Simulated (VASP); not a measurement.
## Sn8O4F7 (a cell with a defect): single point with PBE

Sn8O4F7 (a cell with a defect):

```
CELL_PARAMETERS angstrom
4.65406 4.04326 0.00000
4.65406 -4.04326 0.00000
1.39660 0.00000 -10.06480
ATOMIC_POSITIONS crystal
O 0.38277 0.37726 0.36057
O 0.59524 0.59980 0.15512
O 0.38413 0.39374 0.83731
O 0.61901 0.60226 0.64431
F 0.86941 0.48288 0.39646
F 0.50106 0.14612 0.10062
F 0.13567 0.49823 0.10793
F 0.49173 0.85366 0.40961
F 0.85999 0.53232 0.88665
F 0.57142 0.13440 0.59556
F 0.46746 0.88497 0.90710
Sn 0.27565 0.68338 0.25132
Sn 0.69987 0.29031 0.25834
Sn 0.23927 0.23745 0.53961
Sn 0.75816 0.80404 0.01158
Sn 0.27575 0.66013 0.69202
Sn 0.71737 0.30638 0.76300
Sn 0.21480 0.20724 0.98865
Sn 0.79280 0.78645 0.49786
```

```json
{"Program": "VASP 6.6.1", "Task": "single point", "Functional": "PBE", "Potentials or basis": "VASP PAW PBE potentials, release 64 (O, F, Sn_d)", "Cutoff": "520 eV", "k mesh": "2 × 2 × 2", "Occupations": "gaussian, width 0.1 eV", "Spin": "no spin polarisation", "Dipole correction": "no", "Further INCAR settings": "LREAL = Auto; ALGO = Fast; EDIFF = 1e-06; NBANDS = 108"}
```

```yaml
Pressure: 0.7 GPa
Largest_force: 0.111 eV/Å
Band_gap_on_the_k_mesh: none (metal or under the smearing width)
```

Forces in eV/Å, atoms in the order of the input:
```
O    0.003  0.002  0.007
O   -0.002  0.009  0.002
O    0.006 -0.004 -0.007
O    0.006  0.006  0.005
F   -0.016  0.026  0.008
F    0.023  0.029 -0.022
F   -0.004 -0.014  0.001
F   -0.044 -0.047  0.025
F   -0.005  0.025  0.012
F    0.017  0.038 -0.008
F   -0.038 -0.032  0.029
Sn   0.020 -0.078 -0.019
Sn  -0.005  0.083  0.004
Sn  -0.067 -0.035 -0.035
Sn   0.097  0.000 -0.016
Sn  -0.011 -0.079  0.024
Sn  -0.006  0.073  0.005
Sn  -0.079 -0.025  0.009
Sn   0.106  0.022 -0.025
```

Stress tensor (GPa, compression positive):
```
 0.69  0.17 -0.62
 0.17  0.53  0.64
-0.62  0.64  0.99
```

Levels at points of the mesh, in eV from the Fermi level:
```
           k point  band 90  band 91  band 92  band 93  band 94  band 95
(0.00, 0.00, 0.00)    -1.51    -1.42    -1.38    -0.43     1.62     1.83
(0.50, 0.00, 0.00)    -2.07    -1.61    -1.11    -0.49     1.19     1.58
(0.00, 0.50, 0.00)    -2.12    -1.49    -1.30     0.54     1.68     1.93
(0.50, 0.50, 0.00)    -2.16    -2.01    -1.74     0.42     1.25     1.43
(0.00, 0.00, 0.50)    -1.53    -1.40    -1.37    -0.42     1.63     1.94
(0.50, 0.00, 0.50)    -1.84    -1.68    -1.51    -0.46     1.24     1.56
(0.00, 0.50, 0.50)    -2.01    -1.58    -1.47     0.50     1.70     1.89
(0.50, 0.50, 0.50)    -2.04    -1.94    -1.75     0.44     1.40     1.43
```

Run time: 6.5 min on 1 thread of Intel(R) Xeon(R) 6975P-C (Granite Rapids) (shared host), peak memory 0.55 GiB.

Caveat: the k mesh is coarse (spacing up to 0.52 Å⁻¹), so the values aren't converged; an odd number of electrons without spin polarisation forces a metal; a magnetic or distorted state may lie lower.
